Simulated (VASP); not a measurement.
# A single sheet of ScHCl: what the settings do to the work function, part 3 of 5

Wanted: the error that each setting leaves in the work function or ionisation potential of a single sheet of ScHCl.

VASP 6.6.1, plane waves and PAW; the level of theory is named at each step.

So far, highest filled level below the vacuum (eV): step 2 (the base run) 4.14; step 3 (another mesh, mesh points along a 3, k-mesh 3×3×1) 4.02.

**7. Another vacuum, vacuum width 5**

Level of this step: LDA; plane waves and PAW (Cl, Sc_sv, H) (VASP).

Too little vacuum lets the faces of neighbouring images overlap, and too much only costs plane waves.

INCAR reads:

```
SYSTEM = ScHCl
PREC = Normal
ENCUT = 350
EDIFF = 1E-06
NELM = 120
ISMEAR = 0
SIGMA = 0.05
LREAL = .FALSE.
ALGO = Normal
GGA = CA
NBANDS = 25
LORBIT = 11
LWAVE = .FALSE.
LCHARG = .FALSE.
KPAR = 4
IDIPOL = 3
LDIPOL = .TRUE.
DIPOL = 0.5 0.5 0.5
LVHAR = .TRUE.
LVACPOTAV = .TRUE.
```

POSCAR reads:

```
ScHCl
1.0
    3.4952533660      0.0000000000      0.0000000000
   -1.7476266830      3.0269782080      0.0000000000
    0.0000000000      0.0000000000     10.7437987829
Cl Sc H
2 2 2
Direct
    0.3333333330      0.6666666670      0.7673076301
    0.3333333330      0.6666666670      0.2326923699
    0.6666666670      0.3333333330      0.6167706541
    0.0000000000      0.0000000000      0.3832293459
    0.0000000000      0.0000000000      0.5695269067
    0.6666666670      0.3333333330      0.4304730933
```

KPOINTS reads:

```
Automatic mesh
0
Gamma
9 9 1
0 0 0
```

The projector-augmented-wave data sets are Cl, Sc_sv and H (PBE family, release 64).

Launch:

```bash
$ mpirun -np 4 vasp_std
```

Output:

```text
[... set-up lines as in an earlier step ...]
 entering main loop
       N       E                     dE             d eps       ncg     rms          rms(c)
DAV:   1     0.488334991603E+03    0.48833E+03   -0.15011E+04   600   0.109E+03
DAV:   2     0.265259279047E+02   -0.46181E+03   -0.45705E+03   736   0.509E+02
DAV:   3    -0.343107659824E+02   -0.60837E+02   -0.59559E+02  1021   0.166E+02
DAV:   4    -0.369282967262E+02   -0.26175E+01   -0.26092E+01   936   0.319E+01
DAV:   5    -0.369729636566E+02   -0.44667E-01   -0.44630E-01  1008   0.484E+00    0.146E+01
DAV:   6    -0.338458363701E+02    0.31271E+01   -0.81071E+00   861   0.274E+01    0.530E+00
DAV:   7    -0.334151824858E+02    0.43065E+00   -0.18189E+00   912   0.944E+00    0.147E+00
DAV:   8    -0.333872131544E+02    0.27969E-01   -0.31331E-01   846   0.480E+00    0.735E-01
DAV:   9    -0.333838094321E+02    0.34037E-02   -0.33737E-02   863   0.159E+00    0.513E-01
DAV:  10    -0.333820619413E+02    0.17475E-02   -0.19013E-02   870   0.115E+00    0.258E-01
DAV:  11    -0.333814427627E+02    0.61918E-03   -0.65365E-03   863   0.740E-01    0.167E-01
DAV:  12    -0.333819531406E+02   -0.51038E-03   -0.14668E-03   863   0.220E-01    0.102E-01
DAV:  13    -0.333820242035E+02   -0.71063E-04   -0.46245E-04   879   0.135E-01    0.585E-02
DAV:  14    -0.333820433972E+02   -0.19194E-04   -0.41286E-04   877   0.171E-01    0.239E-02
DAV:  15    -0.333820421337E+02    0.12635E-05   -0.16476E-05   800   0.359E-02    0.806E-03
DAV:  16    -0.333820425532E+02   -0.41954E-06   -0.63459E-06   719   0.193E-02
 -----------------------------------------------------------------------------
|                                                                             |
|           W    W    AA    RRRRR   N    N  II  N    N   GGGG   !!!           |
|           W    W   A  A   R    R  NN   N  II  NN   N  G    G  !!!           |
|           W    W  A    A  R    R  N N  N  II  N N  N  G       !!!           |
|           W WW W  AAAAAA  RRRRR   N  N N  II  N  N N  G  GGG   !            |
|           WW  WW  A    A  R   R   N   NN  II  N   NN  G    G                |
|           W    W  A    A  R    R  N    N  II  N    N   GGGG   !!!           |
|                                                                             |
|     The minimum charge density times volume of the cell along the axis      |
|     of the dipole correction is larger 1E-1, which could mean that your     |
|     workfunction is not accurate as there is no field free region in        |
|     your cell. Please consider either increasing the size of your cell      |
|     along the dipole correction (vacuum dimension) or perhaps               |
|     increasing the precision of your calculation.                           |
|                                                                             |
 -----------------------------------------------------------------------------

 [... a notice as in an earlier step ...]

   1 F= -.33382043E+02 E0= -.33380169E+02  d E =-.374806E-02
 -----------------------------------------------------------------------------
|                                                                             |
|           W    W    AA    RRRRR   N    N  II  N    N   GGGG   !!!           |
|           W    W   A  A   R    R  NN   N  II  NN   N  G    G  !!!           |
|           W    W  A    A  R    R  N N  N  II  N N  N  G       !!!           |
|           W WW W  AAAAAA  RRRRR   N  N N  II  N  N N  G  GGG   !            |
|           WW  WW  A    A  R   R   N   NN  II  N   NN  G    G                |
|           W    W  A    A  R    R  N    N  II  N    N   GGGG   !!!           |
|                                                                             |
|     The minimum charge density times volume of the cell along the axis      |
|     of the dipole correction is larger 1E-1, which could mean that your     |
|     workfunction is not accurate as there is no field free region in        |
|     your cell. Please consider either increasing the size of your cell      |
|     along the dipole correction (vacuum dimension) or perhaps               |
|     increasing the precision of your calculation.                           |
|                                                                             |
 -----------------------------------------------------------------------------

 [... a notice as in an earlier step ...]
```

Elapsed: 8.6 s, on 4 MPI ranks of AMD EPYC 7R43, shared host; peak memory 0.42 GiB; 31 s of CPU time.

From OUTCAR (step 7):

```text
   ENCUT  =  350.0 eV  25.72 Ry    5.07 a.u.   5.33  5.33 16.39*2*pi/ulx,y,z

   NELECT =      38.0000    total number of electrons

 dipolmoment           0.000000      0.000000      0.000001 electrons x Angstroem

 E-fermi :   3.0344

 k-point     1 :       0.0000    0.0000    0.0000
  band No.  band energies     occupation
    ...
     14      -1.4336      2.00000
     15      -1.4335      2.00000
     16      -1.3949      2.00000
     17      -1.3949      2.00000
     18      -0.8050      2.00000
     19       3.4071      0.00000
     20       3.4071      0.00000
     21       3.5419      0.00000
     22       3.8213      0.00000
     23       3.8213      0.00000
    ...

  Total       -3.0049977     -3.0049977     -2.7093416     -0.0000000      0.0000000      0.0000000
  in kB      -42.3554110    -42.3554110    -38.1881419     -0.0000000      0.0000000      0.0000000
  external PRESSURE =     -40.9663213 kB  Pullay stress =       0.0000000 kB

 POSITION                                       TOTAL-FORCE (eV/Angst)
 -----------------------------------------------------------------------------------
     -0.00000      2.01799      8.24380         0.000000      0.000000     -0.486015
     -0.00000      2.01799      2.50000        -0.000000      0.000000      0.486015
      1.74763      1.00899      6.62646        -0.000000      0.000000      0.226166
      0.00000      0.00000      4.11734         0.000000      0.000000     -0.226166
      0.00000      0.00000      6.11888         0.000000     -0.000000     -0.023783
      1.74763      1.00899      4.62492        -0.000000      0.000000      0.023783
 -----------------------------------------------------------------------------------
    total drift:                                0.000001     -0.000001      0.000060

  FREE ENERGIE OF THE ION-ELECTRON SYSTEM (eV)
  ---------------------------------------------------
  free  energy   TOTEN  =       -33.3820425532 eV

  energy  without entropy=      -33.3782944952  energy(sigma->0) =      -33.38016852

[... 4 parts as in an earlier step ...]

[... 12 further parts left out ...]
```

This step gave:

| Property | Result |
| --- | --- |
| electronic cycles | 16 |
| energy at zero smearing | -33.38 eV |
| Fermi energy | 3.034 eV |
| dipole moment | 0, 0, 1.00e-6 e·Å |

Force by atom:

| atom | x (eV/Å) | y (eV/Å) | z (eV/Å) | size |
| --- | --- | --- | --- | --- |
| Cl1 | 0.000 | 0.000 | -0.486 | 0.486 |
| Cl2 | 0.000 | 0.000 | 0.486 | 0.486 |
| Sc3 | 0.000 | 0.000 | 0.226 | 0.226 |
| Sc4 | 0.000 | 0.000 | -0.226 | 0.226 |
| H5 | 0.000 | 0.000 | -0.024 | 0.024 |
| H6 | 0.000 | 0.000 | 0.024 | 0.024 |

The program found no flat vacuum in this gap and printed no vacuum level, so no level below the vacuum can be given.

**8. Another vacuum, vacuum width 8**

INCAR is that of step 7.

POSCAR reads:

```
ScHCl
1.0
    3.4952533660      0.0000000000      0.0000000000
   -1.7476266830      3.0269782080      0.0000000000
    0.0000000000      0.0000000000     13.7437987829
Cl Sc H
2 2 2
Direct
    0.3333333330      0.6666666670      0.7089596506
    0.3333333330      0.6666666670      0.2910403494
    0.6666666670      0.3333333330      0.5912819251
    0.0000000000      0.0000000000      0.4087180749
    0.0000000000      0.0000000000      0.5543505553
    0.6666666670      0.3333333330      0.4456494447
```

KPOINTS is that of step 7.

Launch:

```bash
$ mpirun -np 4 vasp_std
```

Output:

```text
[... set-up lines as in an earlier step ...]
 entering main loop
       N       E                     dE             d eps       ncg     rms          rms(c)
DAV:   1     0.467882780370E+03    0.46788E+03   -0.15145E+04   664   0.103E+03
DAV:   2     0.268083004406E+02   -0.44107E+03   -0.43530E+03   760   0.473E+02
DAV:   3    -0.341010857970E+02   -0.60909E+02   -0.59606E+02  1038   0.156E+02
DAV:   4    -0.368641091852E+02   -0.27630E+01   -0.27548E+01   840   0.305E+01
[...]
DAV:  18    -0.333723117693E+02   -0.79548E-05   -0.15304E-06   621   0.884E-03    0.307E-03
DAV:  19    -0.333723147477E+02   -0.29785E-05   -0.71455E-07   563   0.779E-03    0.173E-03
DAV:  20    -0.333723150345E+02   -0.28683E-06   -0.25185E-07   530   0.543E-03
 [... a notice as in an earlier step ...]

   1 F= -.33372315E+02 E0= -.33370438E+02  d E =-.375334E-02
```

Elapsed: 11 s, on 4 MPI ranks; peak memory 0.47 GiB; 42 s of CPU time.

Parts of OUTCAR (step 8):

```text
  Total       -3.0167810     -3.0167810     -2.6114782     -0.0000000      0.0000000      0.0000000
  in kB      -33.2398929    -33.2398929    -28.7741322     -0.0000000      0.0000000      0.0000000
  external PRESSURE =     -31.7513060 kB  Pullay stress =       0.0000000 kB

 POSITION                                       TOTAL-FORCE (eV/Angst)
 -----------------------------------------------------------------------------------
     -0.00000      2.01799      9.74380        -0.000000      0.000000     -0.495022
     -0.00000      2.01799      4.00000         0.000000      0.000000      0.495022
      1.74763      1.00899      8.12646         0.000000     -0.000000      0.227670
      0.00000      0.00000      5.61734        -0.000000      0.000000     -0.227670
      0.00000      0.00000      7.61888        -0.000000     -0.000000     -0.023812
      1.74763      1.00899      6.12492         0.000000      0.000000      0.023812
 -----------------------------------------------------------------------------------
    total drift:                                0.000001     -0.000001      0.000050

  FREE ENERGIE OF THE ION-ELECTRON SYSTEM (eV)
  ---------------------------------------------------
  free  energy   TOTEN  =       -33.3723150345 eV

  energy  without entropy=      -33.3685616930  energy(sigma->0) =      -33.37043836

[... 1 part as in an earlier step ...]

[... 2 further parts left out ...]
[key lines of the parts left out:]
E-fermi :   1.4755
```

Against the base run its depth below the vacuum changes by -0.00 eV and the energy by -0.1 meV an atom.

**9. Another vacuum, vacuum width 24**

INCAR is that of step 8.

POSCAR reads:

```
ScHCl
1.0
    3.4952533660      0.0000000000      0.0000000000
   -1.7476266830      3.0269782080      0.0000000000
    0.0000000000      0.0000000000     29.7437987829
Cl Sc H
2 2 2
Direct
    0.3333333330      0.6666666670      0.5965545596
    0.3333333330      0.6666666670      0.4034454404
    0.6666666670      0.3333333330      0.5421788898
    0.0000000000      0.0000000000      0.4578211102
    0.0000000000      0.0000000000      0.5251139103
    0.6666666670      0.3333333330      0.4748860897
```

KPOINTS is that of step 8.

Launch:

```bash
$ mpirun -np 4 vasp_std
```

Output:

```text
[... set-up lines as in an earlier step ...]
 entering main loop
       N       E                     dE             d eps       ncg     rms          rms(c)
DAV:   1     0.429650105505E+03    0.42965E+03   -0.14621E+04   776   0.888E+02
DAV:   2     0.234032083299E+02   -0.40625E+03   -0.40007E+03   824   0.426E+02
DAV:   3    -0.342185642155E+02   -0.57622E+02   -0.55882E+02   984   0.137E+02
DAV:   4    -0.368948183093E+02   -0.26763E+01   -0.26689E+01   928   0.282E+01
[...]
DAV:  24    -0.333711376027E+02   -0.21509E-05   -0.30840E-07   451   0.511E-03    0.596E-04
DAV:  25    -0.333711387164E+02   -0.11137E-05   -0.11795E-07   427   0.521E-03    0.103E-03
DAV:  26    -0.333711391135E+02   -0.39708E-06   -0.35986E-08   384   0.312E-03
 [... a notice as in an earlier step ...]

   1 F= -.33371139E+02 E0= -.33369262E+02  d E =-.375457E-02
```

The job ended after 31 s (4 MPI ranks; peak memory 0.65 GiB; 2 min of CPU time).

From OUTCAR (step 9):

```text
  Total       -3.0145539     -3.0145539     -2.6051523      0.0000000     -0.0000000      0.0000000
  in kB      -15.3479102    -15.3479102    -13.2635355      0.0000000     -0.0000000      0.0000000
  external PRESSURE =     -14.6531187 kB  Pullay stress =       0.0000000 kB

 POSITION                                       TOTAL-FORCE (eV/Angst)
 -----------------------------------------------------------------------------------
     -0.00000      2.01799     17.74380         0.000000      0.000000     -0.498286
     -0.00000      2.01799     12.00000        -0.000000      0.000000      0.498286
      1.74763      1.00899     16.12646         0.000000      0.000000      0.228979
      0.00000      0.00000     13.61734         0.000000     -0.000000     -0.228979
      0.00000      0.00000     15.61888        -0.000000      0.000000     -0.023229
      1.74763      1.00899     14.12492         0.000000      0.000000      0.023229
 -----------------------------------------------------------------------------------
    total drift:                                0.000002     -0.000001     -0.000372

  FREE ENERGIE OF THE ION-ELECTRON SYSTEM (eV)
  ---------------------------------------------------
  free  energy   TOTEN  =       -33.3711391135 eV

  energy  without entropy=      -33.3673845430  energy(sigma->0) =      -33.36926183

[... 1 part as in an earlier step ...]

[... 2 further parts left out ...]
[key lines of the parts left out:]
E-fermi :  -1.5472
```

Against the base run its depth below the vacuum changes by +0.00 eV and the energy by +0.1 meV an atom.

**10. The series together**

Times are for 4 MPI ranks of AMD EPYC 7R43, shared host. The runs compared:

```csv
no.,vacuum width,electronic cycles,pressure (GPa),time,memory (GiB)
1,5,16,-4.097,8.6 s,0.42
2,8,20,-3.175,11 s,0.47
3,24,26,-1.465,31 s,0.65
```

**11. A lower cutoff, ENCUT 210**

A lower cutoff is cheaper, and the test is whether a potential difference survives it better than the total energy.

INCAR: that of step 9 with these lines changed.

```diff
@@ -2,3 +2,3 @@
 PREC = Normal
-ENCUT = 350
+ENCUT = 210
 EDIFF = 1E-06
```

POSCAR reads:

```
ScHCl
1.0
    3.4952533660      0.0000000000      0.0000000000
   -1.7476266830      3.0269782080      0.0000000000
    0.0000000000      0.0000000000     20.7437988004
Cl Sc H
2 2 2
Direct
    0.3333333330      0.6666666670      0.6384461650
    0.3333333330      0.6666666670      0.3615538350
    0.6666666670      0.3333333330      0.5604788170
    0.0000000000      0.0000000000      0.4395211830
    0.0000000000      0.0000000000      0.5360099470
    0.6666666670      0.3333333330      0.4639900530
```

KPOINTS is that of step 9.

Launch:

```bash
$ mpirun -np 4 vasp_std
```

Output:

```text
[... set-up lines as in an earlier step ...]
 entering main loop
       N       E                     dE             d eps       ncg     rms          rms(c)
DAV:   1     0.263271419146E+03    0.26327E+03   -0.13714E+04   824   0.648E+02
DAV:   2    -0.258332370682E+01   -0.26585E+03   -0.26254E+03   676   0.341E+02
DAV:   3    -0.355039691956E+02   -0.32921E+02   -0.32576E+02   816   0.910E+01
DAV:   4    -0.365929969592E+02   -0.10890E+01   -0.10857E+01   896   0.204E+01
[...]
DAV:  21    -0.331426054840E+02   -0.40608E-05   -0.25672E-07   446   0.473E-03    0.108E-02
DAV:  22    -0.331426066925E+02   -0.12085E-05   -0.95780E-08   400   0.230E-03    0.109E-02
DAV:  23    -0.331426060757E+02    0.61683E-06   -0.31734E-08   342   0.164E-03
 [... a notice as in an earlier step ...]

   1 F= -.33142606E+02 E0= -.33140770E+02  d E =-.367265E-02
```

It took 9.4 s on 4 MPI ranks; peak memory 0.49 GiB.

Parts of OUTCAR (step 11):

```text
  Total       -9.0192616     -9.0192616     -8.4777850     -0.0000000      0.0000000      0.0000000
  in kB      -65.8423494    -65.8423494    -61.8894656     -0.0000000      0.0000000      0.0000000
  external PRESSURE =     -64.5247214 kB  Pullay stress =       0.0000000 kB

 POSITION                                       TOTAL-FORCE (eV/Angst)
 -----------------------------------------------------------------------------------
     -0.00000      2.01799     13.24380         0.000000     -0.000000     -0.459244
     -0.00000      2.01799      7.50000        -0.000000      0.000000      0.459244
      1.74763      1.00899     11.62646        -0.000000     -0.000000      0.202162
      0.00000      0.00000      9.11734         0.000000      0.000000     -0.202162
      0.00000      0.00000     11.11888         0.000000     -0.000000     -0.009827
      1.74763      1.00899      9.62492         0.000000      0.000000      0.009827
 -----------------------------------------------------------------------------------
    total drift:                                0.000001     -0.000001     -0.000001

  FREE ENERGIE OF THE ION-ELECTRON SYSTEM (eV)
  ---------------------------------------------------
  free  energy   TOTEN  =       -33.1426060757 eV

  energy  without entropy=      -33.1389334268  energy(sigma->0) =      -33.14076975

[... 1 part as in an earlier step ...]

[... 2 further parts left out ...]
[key lines of the parts left out:]
E-fermi :  -0.4093
```

Numbers from this step:

```yaml
electronic_cycles: 23
free_energy_toten: -33.14 eV
energy_at_zero_smearing: -33.14 eV
fermi_energy: -0.4093 eV
dipole_moment: 0, 0, 0 e·Å
vacuum_levels: 3.722, 3.722 eV
work_functions_of_the_upper_and_lower_face: 4.131, 4.131 eV
highest_filled_level_below_the_vacuum: 4.131 eV
```

Against the base run its depth below the vacuum changes by -0.01 eV and the energy by +38.2 meV an atom.

**12. A lower cutoff, ENCUT 280**

INCAR: that of step 11 with these lines changed.

```diff
@@ -2,3 +2,3 @@
 PREC = Normal
-ENCUT = 210
+ENCUT = 280
 EDIFF = 1E-06
```

POSCAR is that of step 11.

KPOINTS is that of step 11.

Launch:

```bash
$ mpirun -np 4 vasp_std
```

Output:

```text
[... set-up lines as in an earlier step ...]
 entering main loop
       N       E                     dE             d eps       ncg     rms          rms(c)
DAV:   1     0.367090377896E+03    0.36709E+03   -0.14434E+04   776   0.807E+02
DAV:   2     0.135361540598E+02   -0.35355E+03   -0.34872E+03   720   0.425E+02
DAV:   3    -0.350099905665E+02   -0.48546E+02   -0.47154E+02   984   0.118E+02
DAV:   4    -0.368509334635E+02   -0.18409E+01   -0.18358E+01   912   0.238E+01
[...]
DAV:  22    -0.333471873319E+02   -0.89541E-05   -0.29234E-07   507   0.414E-03    0.368E-03
DAV:  23    -0.333471883955E+02   -0.10636E-05   -0.10406E-07   396   0.360E-03    0.310E-03
DAV:  24    -0.333471883058E+02    0.89757E-07   -0.10939E-07   370   0.234E-03
 [... a notice as in an earlier step ...]

   1 F= -.33347188E+02 E0= -.33345321E+02  d E =-.373559E-02
```

It took 15 s on 4 MPI ranks; peak memory 0.48 GiB; 56 s of CPU time.

From OUTCAR (step 12):

```text
  Total       -3.5828680     -3.5828680     -3.2012773     -0.0000000      0.0000000      0.0000000
  in kB      -26.1556271    -26.1556271    -23.3699416     -0.0000000      0.0000000      0.0000000
  external PRESSURE =     -25.2270652 kB  Pullay stress =       0.0000000 kB

 POSITION                                       TOTAL-FORCE (eV/Angst)
 -----------------------------------------------------------------------------------
     -0.00000      2.01799     13.24380         0.000000      0.000000     -0.485542
     -0.00000      2.01799      7.50000        -0.000000      0.000000      0.485542
      1.74763      1.00899     11.62646         0.000000     -0.000000      0.217356
      0.00000      0.00000      9.11734        -0.000000      0.000000     -0.217356
      0.00000      0.00000     11.11888        -0.000000      0.000000     -0.026380
      1.74763      1.00899      9.62492        -0.000000     -0.000000      0.026380
 -----------------------------------------------------------------------------------
    total drift:                                0.000011     -0.000004     -0.000080

  FREE ENERGIE OF THE ION-ELECTRON SYSTEM (eV)
  ---------------------------------------------------
  free  energy   TOTEN  =       -33.3471883058 eV

  energy  without entropy=      -33.3434527111  energy(sigma->0) =      -33.34532051

[... 1 part as in an earlier step ...]

[... 2 further parts left out ...]
[key lines of the parts left out:]
E-fermi :  -0.4181
```

This step gave:

```yaml
electronic_cycles: 24
free_energy_toten: -33.35 eV
energy_at_zero_smearing: -33.35 eV
fermi_energy: -0.4181 eV
dipole_moment: 0, 0, -1.00e-6 e·Å
vacuum_levels: 3.723, 3.723 eV
work_functions_of_the_upper_and_lower_face: 4.141, 4.141 eV
highest_filled_level_below_the_vacuum: 4.141 eV
```

Against the base run its depth below the vacuum changes by -0.00 eV and the energy by +4.1 meV an atom.

[end of part 3 of 5]

[Lines on the potential files, build, host, timing and source positions are cut from VASP's logs without a mark.]

[Logs are printed without paths, hosts, clocks, repeated set-up lines and the standing remarks that a program may print on its own settings, such as how far it seeks lower states.]

[Hosts, paths, dates, database ids (printed as entryN), source tags and the programs' standing remarks are cut or masked in the printed files.]

[Runs that stopped without an error message from VASP are left out.]

[In band tables of VASP the shares of atoms and orbitals are scaled to a sum of 1 inside the atoms' spheres.]
